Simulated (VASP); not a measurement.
# MnO (Manganosite) (Fm-3m) in VASP: single point with LDA

Aim: the single point of MnO (Manganosite) with LDA.

Program: VASP 6.6.1. These are calculated values, not measurements. Logs are shortened: lines on timing, memory, paths and dates and some standing lists are left out, and cuts for length are marked.

## Step 1: The cell of the first run

Symmetry: Fm-3m, No. 225, cubic system. The conventional cell has a = 4.446 Å, b = 4.446 Å, c = 4.446 Å, α = 90.00°, β = 90.00°, γ = 90.00°. Within 2.9 Å of Mn (site symmetry m-3m) lie 6 O at 2.22 Å. O (site symmetry m-3m) has 6 Mn at 2.22 Å within 2.9 Å.

## Step 2: Single point, LDA

File INCAR:

```
SYSTEM = MnO
  PREC = Accurate
  ENCUT = 520
  EDIFF = 1E-7
  ISMEAR = 0
  SIGMA = 0.1
  LREAL = .False.
  LASPH = .True.
  NELM = 60
  ALGO = Normal
  ISIF = 2
  LWAVE = .False.
  LCHARG = .False.
  NBANDS = 16
```

File KPOINTS:

```
regular mesh
0
Gamma
  8 8 8
  0 0 0
```

File POSCAR:

```
MnO
1.0
    0.0000000000      2.2230000000      2.2230000000
    2.2230000000      0.0000000000      2.2230000000
    2.2230000000      2.2230000000      0.0000000000
Mn O
1 1
Direct
    0.0000000000      0.0000000000      0.0000000000
    0.5000000000      0.5000000000      0.5000000000
```

Potentials or basis: VASP PAW LDA potentials, release 64 (Mn_pv, O).

Command:

```
$ cat potpaw_LDA.64/Mn_pv/POTCAR potpaw_LDA.64/O/POTCAR > POTCAR
$ mpirun -np 1 vasp_std > vasp.out
```

OUTCAR:

```text
SYSTEM = MnO
   PREC = Accurate
   ENCUT = 520
   EDIFF = 1E-7
   ISMEAR = 0
   LREAL = .False.
   LASPH = .True.
   NELM = 60
   ISIF = 2

 ion  position               nearest neighbor table
   1  0.000  0.000  0.000-   2 2.22   2 2.22   2 2.22   2 2.22   2 2.22   2 2.22
   2  0.500  0.500  0.500-   1 2.22   1 2.22   1 2.22   1 2.22   1 2.22   1 2.22

  LATTYP: Found a face centered cubic cell.
 ALAT       =     4.4460000000

  Lattice vectors:

 A1 = (   0.0000000000,   2.2230000000,   2.2230000000)
 A2 = (   2.2230000000,   0.0000000000,   2.2230000000)
 A3 = (   2.2230000000,   2.2230000000,   0.0000000000)

Analysis of symmetry for initial positions (statically):
=====================================================================
 Subroutine PRICEL returns:
 Original cell was already a primitive cell.

 Routine SETGRP: Setting up the symmetry group for a
 face centered cubic supercell.

 Subroutine GETGRP returns: Found 48 space group operations
 (whereof 48 operations were pure point group operations)
 out of a pool of 48 trial point group operations.

The static configuration has the point symmetry O_h .

Analysis of symmetry for dynamics (positions and initial velocities):
=====================================================================
 Subroutine PRICEL returns:
 Original cell was already a primitive cell.

 Routine SETGRP: Setting up the symmetry group for a
 face centered cubic supercell.

 Subroutine GETGRP returns: Found 48 space group operations
 (whereof 48 operations were pure point group operations)
 out of a pool of 48 trial point group operations.

The dynamic configuration has the point symmetry O_h .

 Subroutine INISYM returns: Found 48 space group operations
 (whereof 48 operations are pure point group operations),
 and found     1 'primitive' translations

----------------------------------------------------------------------------------------

                                     Primitive cell

  volume of cell :      21.9709

  direct lattice vectors                    reciprocal lattice vectors
     0.000000000  2.223000000  2.223000000    -0.224921278  0.224921278  0.224921278
     2.223000000  0.000000000  2.223000000     0.224921278 -0.224921278  0.224921278
     2.223000000  2.223000000  0.000000000     0.224921278  0.224921278 -0.224921278

  length of vectors
     3.143796749  3.143796749  3.143796749     0.389575080  0.389575080  0.389575080

  position of ions in fractional coordinates (direct lattice)
     0.000000000  0.000000000  0.000000000
     0.500000000  0.500000000  0.500000000

  ion indices of the primitive-cell ions
   primitive index   ion index
                 1           1
                 2           2

----------------------------------------------------------------------------------------

 KPOINTS: regular mesh

Automatic generation of k-mesh.
 Grid dimensions read from file:
 generate k-points for:    8    8    8

 Generating k-lattice:

  Cartesian coordinates                     Fractional coordinates (reciprocal lattice)
    -0.028115160  0.028115160  0.028115160     0.125000000  0.000000000  0.000000000
     0.028115160 -0.028115160  0.028115160     0.000000000  0.125000000  0.000000000
     0.028115160  0.028115160 -0.028115160     0.000000000  0.000000000  0.125000000

  Length of vectors
     0.048696885  0.048696885  0.048696885

  Shift w.r.t. Gamma in fractional coordinates (k-lattice)
     0.000000000  0.000000000  0.000000000

 Subroutine IBZKPT returns following result:
 ===========================================

 Found     29 irreducible k-points:

 Following reciprocal coordinates:
            Coordinates               Weight
  0.000000  0.000000  0.000000      1.000000
  0.125000  0.000000  0.000000      8.000000
  0.250000  0.000000  0.000000      8.000000
  0.375000  0.000000  0.000000      8.000000
  0.500000  0.000000  0.000000      4.000000
  0.125000  0.125000  0.000000      6.000000
[... 16 lines left out ...]
  0.500000  0.250000  0.125000     48.000000
 -0.375000  0.250000  0.125000     24.000000
 [... further k-points ...]
   k-points           NKPTS =     29   k-points in BZ     NKDIM =     29   number of bands    NBANDS=     16
   number of dos      NEDOS =    301   number of ions     NIONS =      2
   total plane-waves  NPLWV =  13824
   dimension x,y,z NGX =    24 NGY =   24 NGZ =   24
   dimension x,y,z NGXF=    48 NGYF=   48 NGZF=   48
   ions per type =               1   1
   NGX,Y,Z   is equivalent  to a cutoff of  12.69, 12.69, 12.69 a.u.
   NGXF,Y,Z  is equivalent  to a cutoff of  25.38, 25.38, 25.38 a.u.
 SYSTEM =  MnO
   PREC   = accura    normal or accurate (medium, high low for compatibility)
   ISTART =      0    job   : 0-new  1-cont  2-samecut
   ICHARG =      2    charge: 1-file 2-atom 10-const
   ISPIN  =      1    spin polarized calculation?
   LNONCOLLINEAR =      F non collinear calculations
   LSORBIT =      F    spin-orbit coupling
   LASPH  =      T    aspherical Exc in radial PAW
   ENCUT  =  520.0 eV  38.22 Ry    6.18 a.u.   5.85  5.85  5.85*2*pi/ulx,y,z
   NELM   =     60;   NELMIN=  2; NELMDL= -5     # of ELM steps
   EDIFF  = 0.1E-06   stopping-criterion for ELM
   LREAL  =      F    real-space projection
   EDIFFG = 0.1E-05   stopping-criterion for IOM
   NSW    =      0    number of steps for IOM
   IBRION =     -1    ionic relax: 0-MD 1-quasi-New 2-CG
   NFREE  =      0    steps in history (QN), initial steepest desc. (CG)
   ISIF   =      2    stress and relaxation
   ISYM   =      2    0-nonsym 1-usesym 2-fastsym
   POTIM  = 0.5000    time-step for ionic-motion
   TEBEG  =    0.0;   TEEND  =   0.0 temperature during run
   PSTRESS=    0.0 pullay stress
   NELECT =      19.0000    total number of electrons
   NUPDOWN=      -1.0000    fix difference up-down
   EMIN   =  10.00;   EMAX   =-10.00  energy-range for DOS
   EFERMI =   0.00;   METHOD = LEGACY
   ISMEAR =     0;   SIGMA  =   0.10  broadening in eV -4-tet -1-fermi 0-gaus
   EFERMI_NEDOS =   21; number of points for ismear=-14 and -15
   IALGO  =     38    algorithm
   IMIX   =      4    mixing-type and parameters
     AMIX     =   0.40;   BMIX     =  1.00
     AMIX_MAG =   1.60;   BMIX_MAG =  1.00
  volume/ion in A,a.u.               =      10.99        74.13
  Fermi-wavevector in a.u.,A,eV,Ry     =   1.559708  2.947420 33.098734  2.432688
  Thomas-Fermi vector in A             =   2.663027
   LORBIT       =      0    0 simple, 1 ext, 2 COOP (PROOUT), +10 PAW based schemes
   GGA     = CA    functional components
   LHFCALC =     F    Hartree Fock is set to
   AEXX    =    0.0000 exact exchange contribution
   IVDW    =     0    specifies the selected vdW correction
   LEPSILON=     F    determine dielectric tensor
   LRPA    =     F    only Hartree local field effects (RPA)
 non-spin polarized calculation
 Gauss-broadening in eV      SIGMA  =   0.10
  energy-cutoff  :      520.00
  volume of cell :       21.97
 maximum number of plane-waves:       609
   NGX = 11   NGY = 11   NGZ = 11

 number of electron      18.9999992 magnetization

 Free energy of the ion-electron system (eV)
  ---------------------------------------------------
  ext. energy  EPLUGINS =         0.00000000
  ---------------------------------------------------
  free energy    TOTEN  =       -15.88613340 eV

  energy without entropy =      -15.84962563  energy(sigma->0) =      -15.86787952

 E-fermi :   6.7149     XC(G=0): -12.4886

 val. band max:        6.6896761685   @ k =  -0.2500   0.5000   0.2500
 cond. band min:       6.7194209154   @ k =   0.5000   0.3750   0.0000
 fundamental gap:      0.0297447469
 Fermi energy:         6.7149137125

 k-point     1 :       0.0000    0.0000    0.0000
  band No.  band energies     occupation
      1     -40.9938      2.00000
      2     -40.9938      2.00000
      3     -40.9938      2.00000
      4     -13.1556      2.00000
      5       2.9697      2.00000
      6       2.9697      2.00000
[... 8 lines left out ...]
     15      24.0160      0.00000
     16      24.0160      0.00000

 k-point     2 :       0.1250    0.0000    0.0000
  band No.  band energies     occupation
      1     -41.0044      2.00000
      2     -40.9951      2.00000
      3     -40.9951      2.00000
      4     -13.0281      2.00000
      5       2.0811      2.00000
      6       2.5851      2.00000
[... 8 lines left out ...]
     15      23.4216      0.00000
     16      23.4216      0.00000

 k-point     3 :       0.2500    0.0000    0.0000
  band No.  band energies     occupation
      1     -41.0300      2.00000
      2     -40.9983      2.00000
      3     -40.9983      2.00000
      4     -12.7051      2.00000
      5       0.5890      2.00000
      6       1.9144      2.00000
[... 8 lines left out ...]
     15      21.6732      0.00000
     16      21.6732      0.00000

 k-point     4 :       0.3750    0.0000    0.0000
  band No.  band energies     occupation
      1     -41.0555      2.00000
      2     -41.0015      2.00000
      3     -41.0015      2.00000
      4     -12.3543      2.00000
      5      -0.5786      2.00000
      6       1.4107      2.00000
[... 8 lines left out ...]
     15      20.0906      0.00000
     16      20.0906      0.00000
[... 324 lines left out ...]
 k-point    22 :       0.3750    0.2500    0.1250
  band No.  band energies     occupation
      1     -41.0356      2.00000
      2     -41.0116      2.00000
      3     -41.0026      2.00000
      4     -12.5190      2.00000
      5       0.1606      2.00000
      6       1.7181      2.00000
[... 8 lines left out ...]
     15      18.2569      0.00000
     16      21.3768      0.00000

 k-point    23 :       0.5000    0.2500    0.1250
  band No.  band energies     occupation
      1     -41.0495      2.00000
      2     -41.0189      2.00000
      3     -41.0066      2.00000
      4     -12.2783      2.00000
      5      -0.2480      2.00000
      6       1.2044      2.00000
[... 8 lines left out ...]
     15      17.3923      0.00000
     16      20.3457      0.00000

 k-point    24 :      -0.3750    0.2500    0.1250
  band No.  band energies     occupation
      1     -41.0555      2.00000
      2     -41.0210      2.00000
      3     -41.0089      2.00000
      4     -12.1750      2.00000
      5      -0.3950      2.00000
      6       0.9561      2.00000
[... 8 lines left out ...]
     15      17.1885      0.00000
     16      19.8764      0.00000

 [... further k-points ...]

------------------------ aborting loop because EDIFF is reached ----------------------------------------

  FORCE on cell =-STRESS in cart. coord.  units (eV):
  Direction    XX          YY          ZZ          XY          YZ          ZX
  --------------------------------------------------------------------------------------
  -------------------------------------------------------------------------------------
  Total       -6.4142509     -6.4142509     -6.4142509      0.0000000      0.0000000     -0.0000000
  in kB     -467.7439078   -467.7439078   -467.7439078      0.0000000      0.0000000     -0.0000000
  external PRESSURE =    -467.7439078 kB  Pullay stress =       0.0000000 kB

 VOLUME and BASIS-vectors are now :
 -----------------------------------------------------------------------------
  energy-cutoff  :      520.00
  volume of cell :       21.97
      direct lattice vectors                 reciprocal lattice vectors
     0.000000000  2.223000000  2.223000000    -0.224921278  0.224921278  0.224921278
     2.223000000  0.000000000  2.223000000     0.224921278 -0.224921278  0.224921278
     2.223000000  2.223000000  0.000000000     0.224921278  0.224921278 -0.224921278

 POSITION                                       TOTAL-FORCE (eV/Angst)
 -----------------------------------------------------------------------------------
      0.00000      0.00000      0.00000         0.000000      0.000000      0.000000
      2.22300      2.22300      2.22300        -0.000000     -0.000000     -0.000000
 -----------------------------------------------------------------------------------
    total drift:                                0.000000     -0.000000     -0.000000

  FREE ENERGIE OF THE ION-ELECTRON SYSTEM (eV)
  ---------------------------------------------------
  free  energy   TOTEN  =       -15.8861334033 eV

  energy  without entropy=      -15.8496256342  energy(sigma->0) =      -15.86787952
```

Wall time 3.8 s (1 thread of Intel Xeon 6975P-C (Granite Rapids), shared host); peak memory 0.13 GiB.

What came out:

```
Free energy : -15.8861 eV
Pressure    : -46.8 GPa
```

Caveat: an odd number of electrons without spin polarisation forces a metal; a magnetic or distorted state may lie lower; the run has no spin polarisation; semilocal functionals often make such compounds metallic where correlation or magnetic order opens a gap, which also shifts bond lengths.
